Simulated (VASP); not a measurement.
# YMn2 (P1) in VASP: reference runs

Reference runs on YMn2: the cell as given.

Program: VASP 6.6.1. These are calculated values, not measurements. Logs are shortened: lines on timing, memory, paths and dates and some standing lists are left out, and cuts for length are marked.

## Step 1: The cell of the first run

The typed cell holds 3 atoms: a = 4.603 Å, b = 4.571 Å, c = 4.551 Å, α = 59.69°, β = 59.75°, γ = 59.96°.

The cell comes from a database or a generator and needn't be the stable form of this composition.

## Step 2: Single point, PBE, collinear spin, ferromagnetic start (cell sheared at random, sigma 0.01, atoms nudged by 0.01 Å)

The input, INCAR:

```
SYSTEM = YMn2
PREC = Accurate
ENCUT = 520
EDIFF = 1E-7
ISMEAR = -1
SIGMA = 0.05
LREAL = .FALSE.
LASPH = .TRUE.
NELM = 100
ALGO = Normal
ISIF = 2
LWAVE = .FALSE.
LCHARG = .FALSE.
ISPIN = 2
MAGMOM = 0 4 4
LORBIT = 11
LMAXMIX = 4
GGA = PE
NBANDS = 30
```

The input, KPOINTS:

```
regular mesh
0
G
  7 7 7
  0 0 0
```

The input, POSCAR:

```
YMn2
1.0
   -0.0076586400      3.2564426300      3.2534545400
    3.2297509200      0.0105804200      3.2352154800
    3.2136503000      3.2221029500      0.0266810400
Y Mn
1 2
Direct
    0.9986353000      0.0000154400      0.0015948400
    0.4984026400      0.5018505900      0.5018993400
    0.7529620600      0.7481339700      0.7465058200
```

Potentials or basis: VASP PAW PBE potentials, release 64 (Y_sv, Mn_pv).

Launch:

```sh
$ cat potpaw_PBE.64/Y_sv/POTCAR potpaw_PBE.64/Mn_pv/POTCAR > POTCAR
$ mpirun -np 1 vasp_std > vasp.out
```

OUTCAR:

```text
SYSTEM = YMn2
   PREC = Accurate
   ENCUT = 520
   EDIFF = 1E-7
   ISMEAR = -1
   LREAL = .FALSE.
   LASPH = .TRUE.
   NELM = 100
   ISIF = 2
   ISPIN = 2
   LORBIT = 11
   GGA = PE

 ion  position               nearest neighbor table
   1  0.999  0.000  0.002-   3 2.76   3 2.79   3 2.82   3 2.83   2 3.22   2 3.23   2 3.23   2 3.23
                             2 3.23   2 3.24
   2  0.498  0.502  0.502-   3 2.79   3 2.80   3 2.80   3 2.81   1 3.22   1 3.23   1 3.23   1 3.23
                             1 3.23   1 3.24
   3  0.753  0.748  0.747-   1 2.76   1 2.79   2 2.79   2 2.80   2 2.80   2 2.81   1 2.82   1 2.83

  LATTYP: Found a triclinic cell.
 ALAT       =     4.5508469046
 B/A-ratio  =     1.0115038775
 C/A-ratio  =     0.9975494578
 COS(alpha) =     0.0009303312
 COS(beta)  =     0.4942292414
 COS(gamma) =     0.5038455888

  Lattice vectors:

 A1 = (  -3.2136503000,  -3.2221029500,  -0.0266810400)
 A2 = (   0.0076586400,  -3.2564426300,  -3.2534545400)
 A3 = (   0.0161006200,  -3.2115225300,   3.2085344400)

Analysis of symmetry for initial positions (statically):
=====================================================================
 Subroutine PRICEL returns:
 Original cell was already a primitive cell.

 Routine SETGRP: Setting up the symmetry group for a
 triclinic supercell.

 Subroutine GETGRP returns: Found  1 space group operations
 (whereof  1 operations were pure point group operations)
 out of a pool of  2 trial point group operations.

The static configuration has the point symmetry C_1 .

Analysis of symmetry for dynamics (positions and initial velocities):
=====================================================================
 Subroutine PRICEL returns:
 Original cell was already a primitive cell.

 Routine SETGRP: Setting up the symmetry group for a
 triclinic supercell.

 Subroutine GETGRP returns: Found  1 space group operations
 (whereof  1 operations were pure point group operations)
 out of a pool of  2 trial point group operations.

The dynamic configuration has the point symmetry C_1 .

Analysis of structural, dynamic, and magnetic symmetry:
=====================================================================
 Subroutine PRICEL returns:
 Original cell was already a primitive cell.

 Routine SETGRP: Setting up the symmetry group for a
 triclinic supercell.

 Subroutine GETGRP returns: Found  1 space group operations
 (whereof  1 operations were pure point group operations)
 out of a pool of  2 trial point group operations.

The overall configuration has the point symmetry C_1 .

 Subroutine INISYM returns: Found  1 space group operations
 (whereof  1 operations are pure point group operations),
 and found     1 'primitive' translations

----------------------------------------------------------------------------------------

                                     Primitive cell

  volume of cell :      67.4027

  direct lattice vectors                    reciprocal lattice vectors
    -0.007658640  3.256442630  3.253454540    -0.154651278  0.152971272  0.153889782
     3.229750920  0.010580420  3.235215480     0.154238314 -0.155122393  0.155627941
     3.213650300  3.222102950  0.026681040     0.155793007  0.156264122 -0.156040904

  length of vectors
     4.603199290  4.571435459  4.550846905     0.266456925  0.268463164  0.270256731

  position of ions in fractional coordinates (direct lattice)
     0.998635300  0.000015440  0.001594840
     0.498402640  0.501850590  0.501899340
     0.752962060  0.748133970  0.746505820

  ion indices of the primitive-cell ions
   primitive index   ion index
                 1           1
                 2           2
                 3           3

----------------------------------------------------------------------------------------

 KPOINTS: regular mesh

Automatic generation of k-mesh.
 Grid dimensions read from file:
 generate k-points for:    7    7    7

 Generating k-lattice:

  Cartesian coordinates                     Fractional coordinates (reciprocal lattice)
    -0.022093040  0.021853039  0.021984255     0.142857143  0.000000000 -0.000000000
     0.022034045 -0.022160342  0.022232563     0.000000000  0.142857143 -0.000000000
     0.022256144  0.022323446 -0.022291558     0.000000000  0.000000000  0.142857143

  Length of vectors
     0.038065275  0.038351881  0.038608104

  Shift w.r.t. Gamma in fractional coordinates (k-lattice)
     0.000000000  0.000000000  0.000000000

 Subroutine IBZKPT returns following result:
 ===========================================

 Found    172 irreducible k-points:

 Following reciprocal coordinates:
            Coordinates               Weight
  0.000000  0.000000  0.000000      1.000000
  0.142857  0.000000 -0.000000      2.000000
  0.285714  0.000000  0.000000      2.000000
  0.428571  0.000000  0.000000      2.000000
  0.000000  0.142857 -0.000000      2.000000
  0.142857  0.142857 -0.000000      2.000000
[... 16 lines left out ...]
 -0.428571  0.428571 -0.000000      2.000000
 -0.285714  0.428571 -0.000000      2.000000
 [... further k-points ...]
   k-points           NKPTS =    172   k-points in BZ     NKDIM =    172   number of bands    NBANDS=     30
   number of dos      NEDOS =    301   number of ions     NIONS =      3
   total plane-waves  NPLWV =  46656
   dimension x,y,z NGX =    36 NGY =   36 NGZ =   36
   dimension x,y,z NGXF=    72 NGYF=   72 NGZF=   72
   ions per type =               1   2
   NGX,Y,Z   is equivalent  to a cutoff of  13.00, 13.09, 13.15 a.u.
   NGXF,Y,Z  is equivalent  to a cutoff of  26.00, 26.18, 26.30 a.u.
 SYSTEM =  YMn2
   PREC   = accura    normal or accurate (medium, high low for compatibility)
   ISTART =      0    job   : 0-new  1-cont  2-samecut
   ICHARG =      2    charge: 1-file 2-atom 10-const
   ISPIN  =      2    spin polarized calculation?
   LNONCOLLINEAR =      F non collinear calculations
   LSORBIT =      F    spin-orbit coupling
   LASPH  =      T    aspherical Exc in radial PAW
   ENCUT  =  520.0 eV  38.22 Ry    6.18 a.u.   8.56  8.50  8.46*2*pi/ulx,y,z
   NELM   =    100;   NELMIN=  2; NELMDL= -5     # of ELM steps
   EDIFF  = 0.1E-06   stopping-criterion for ELM
   LREAL  =      F    real-space projection
   EDIFFG = 0.1E-05   stopping-criterion for IOM
   NSW    =      0    number of steps for IOM
   IBRION =     -1    ionic relax: 0-MD 1-quasi-New 2-CG
   NFREE  =      0    steps in history (QN), initial steepest desc. (CG)
   ISIF   =      2    stress and relaxation
   ISYM   =      2    0-nonsym 1-usesym 2-fastsym
   POTIM  = 0.5000    time-step for ionic-motion
   TEBEG  =    0.0;   TEEND  =   0.0 temperature during run
   PSTRESS=    0.0 pullay stress
   NELECT =      37.0000    total number of electrons
   NUPDOWN=      -1.0000    fix difference up-down
   EMIN   =  10.00;   EMAX   =-10.00  energy-range for DOS
   EFERMI =   0.00;   METHOD = LEGACY
   ISMEAR =    -1;   SIGMA  =   0.05  broadening in eV -4-tet -1-fermi 0-gaus
   EFERMI_NEDOS =   21; number of points for ismear=-14 and -15
   IALGO  =     38    algorithm
   IMIX   =      4    mixing-type and parameters
     AMIX     =   0.40;   BMIX     =  1.00
     AMIX_MAG =   1.60;   BMIX_MAG =  1.00
  volume/ion in A,a.u.               =      22.47       151.62
  Fermi-wavevector in a.u.,A,eV,Ry     =   1.340447  2.533077 24.446920  1.796798
  Thomas-Fermi vector in A             =   2.468759
   LORBIT       =     11    0 simple, 1 ext, 2 COOP (PROOUT), +10 PAW based schemes
   GGA     = PE    functional components
   LHFCALC =     F    Hartree Fock is set to
   AEXX    =    0.0000 exact exchange contribution
   IVDW    =     0    specifies the selected vdW correction
   LEPSILON=     F    determine dielectric tensor
   LRPA    =     F    only Hartree local field effects (RPA)
 spin polarized calculation
  energy-cutoff  :      520.00
  volume of cell :       67.40
 maximum number of plane-waves:      1835
 NGX is ok and might be reduce to    36
   NGX = 17   NGY = 17   NGZ = 17

 number of electron      37.0000006 magnetization       6.6130338

 Free energy of the ion-electron system (eV)
  ---------------------------------------------------
  ext. energy  EPLUGINS =         0.00000000
  ---------------------------------------------------
  free energy    TOTEN  =       -22.18243043 eV

  energy without entropy =      -22.14058662  energy(sigma->0) =      -22.16150853

 E-fermi :   4.2087     XC(G=0): -10.2408

 val. band max:        4.2081251140   @ k =  -0.2857   0.4286   0.2857
 cond. band min:       4.2093723613   @ k =  -0.4286  -0.0000   0.4286
 fundamental gap:      0.0012472473
 Fermi energy:         4.2086984038

 spin component 1

 k-point     1 :       0.0000    0.0000    0.0000
  band No.  band energies     occupation
      1     -45.2963      1.00000
      2     -45.2811      1.00000
      3     -45.2697      1.00000
      4     -44.9463      1.00000
      5     -44.9403      1.00000
      6     -44.9279      1.00000
[... 781 lines left out ...]
     29       9.6615      0.00000
     30      12.0145      0.00000

 [... further k-points ...]

 spin component 2

 k-point     1 :       0.0000    0.0000    0.0000
  band No.  band energies     occupation
      1     -41.6585      1.00000
      2     -41.6453      1.00000
      3     -41.6366      1.00000
      4     -41.4760      1.00000
      5     -41.4736      1.00000
      6     -41.4699      1.00000
[... 781 lines left out ...]
     29      10.0144      0.00000
     30      12.7592      0.00000

 [... further k-points ...]

------------------------ aborting loop because EDIFF is reached ----------------------------------------

  FORCE on cell =-STRESS in cart. coord.  units (eV):
  Direction    XX          YY          ZZ          XY          YZ          ZX
  --------------------------------------------------------------------------------------
  -------------------------------------------------------------------------------------
  Total       -0.0748714     -0.0920153     -0.0854126      0.1148485     -0.2098304     -0.0373674
  in kB       -1.7797087     -2.1872238     -2.0302770      2.7299735     -4.9877154     -0.8882317
  external PRESSURE =      -1.9990698 kB  Pullay stress =       0.0000000 kB

 VOLUME and BASIS-vectors are now :
 -----------------------------------------------------------------------------
  energy-cutoff  :      520.00
  volume of cell :       67.40
      direct lattice vectors                 reciprocal lattice vectors
    -0.007658640  3.256442630  3.253454540    -0.154651278  0.152971272  0.153889782
     3.229750920  0.010580420  3.235215480     0.154238314 -0.155122393  0.155627941
     3.213650300  3.222102950  0.026681040     0.155793007  0.156264122 -0.156040904

 POSITION                                       TOTAL-FORCE (eV/Angst)
 -----------------------------------------------------------------------------------
     -0.00247      3.25714      3.24911        -0.117490     -0.021818      0.065975
      3.22996      3.24550      3.25852        -0.021698      0.001354     -0.018330
      4.80953      4.86521      4.89002         0.139188      0.020465     -0.047645
 -----------------------------------------------------------------------------------
    total drift:                               -0.000113     -0.000091     -0.000192

  FREE ENERGIE OF THE ION-ELECTRON SYSTEM (eV)
  ---------------------------------------------------
  free  energy   TOTEN  =       -22.1824304317 eV

  energy  without entropy=      -22.1405866203  energy(sigma->0) =      -22.16150853

 total charge

# of ion       s       p       d       f       tot
--------------------------------------------------
    1        2.275   6.268   1.057   0.031   9.631
    2        0.357   6.144   4.955   0.000  11.455
    3        0.421   6.158   5.081   0.000  11.660
--------------------------------------------------
tot          3.053  18.570  11.092   0.031  32.746

 magnetization (x)

# of ion       s       p       d       f       tot
--------------------------------------------------
    1       -0.045   0.036  -0.245   0.010  -0.244
    2        0.034  -0.002   3.567   0.000   3.599
    3        0.013   0.016   3.141   0.000   3.170
--------------------------------------------------
tot          0.002   0.050   6.464   0.010   6.526
```

It took 13 min on 1 thread of Intel Xeon Platinum 8375C at 2.90GHz (Ice Lake), shared host; peak memory 0.64 GiB.

What came out:

- Free energy: -22.1824 eV
- Pressure: -0.2 GPa
- Largest force: 0.149 eV/Å
- Band gap on the k mesh: none (metal or under the smearing width)
- Net moment: 6.61 μB per cell
- Site moments: Y -0.24; Mn +3.60, +3.17 μB
- Valence electrons inside the program's atomic spheres: Y 9.63; Mn 11.46, 11.66

Forces on the atoms (eV/Å):
```
Y   -0.117 -0.022  0.066
Mn  -0.022  0.001 -0.018
Mn   0.139  0.020 -0.048
```

Levels at points of the mesh, in eV from the Fermi level:
Spin up:
| k point | band 18 | band 19 | band 20 | band 21 | band 22 | band 23 | band 24 | band 25 | band 26 | band 27 |
| --- | --- | --- | --- | --- | --- | --- | --- | --- | --- | --- |
| (0.00, 0.00, 0.00) | -2.01 | -2.00 | -1.08 | -1.07 | 1.86 | 1.88 | 1.92 | 3.92 | 3.93 | 5.75 |
Spin down:
```csv
k point,band 13,band 14,band 15,band 16,band 17,band 18
"(0.00, 0.00, 0.00)",-1.05,-0.43,-0.38,-0.34,0.38,0.39
```
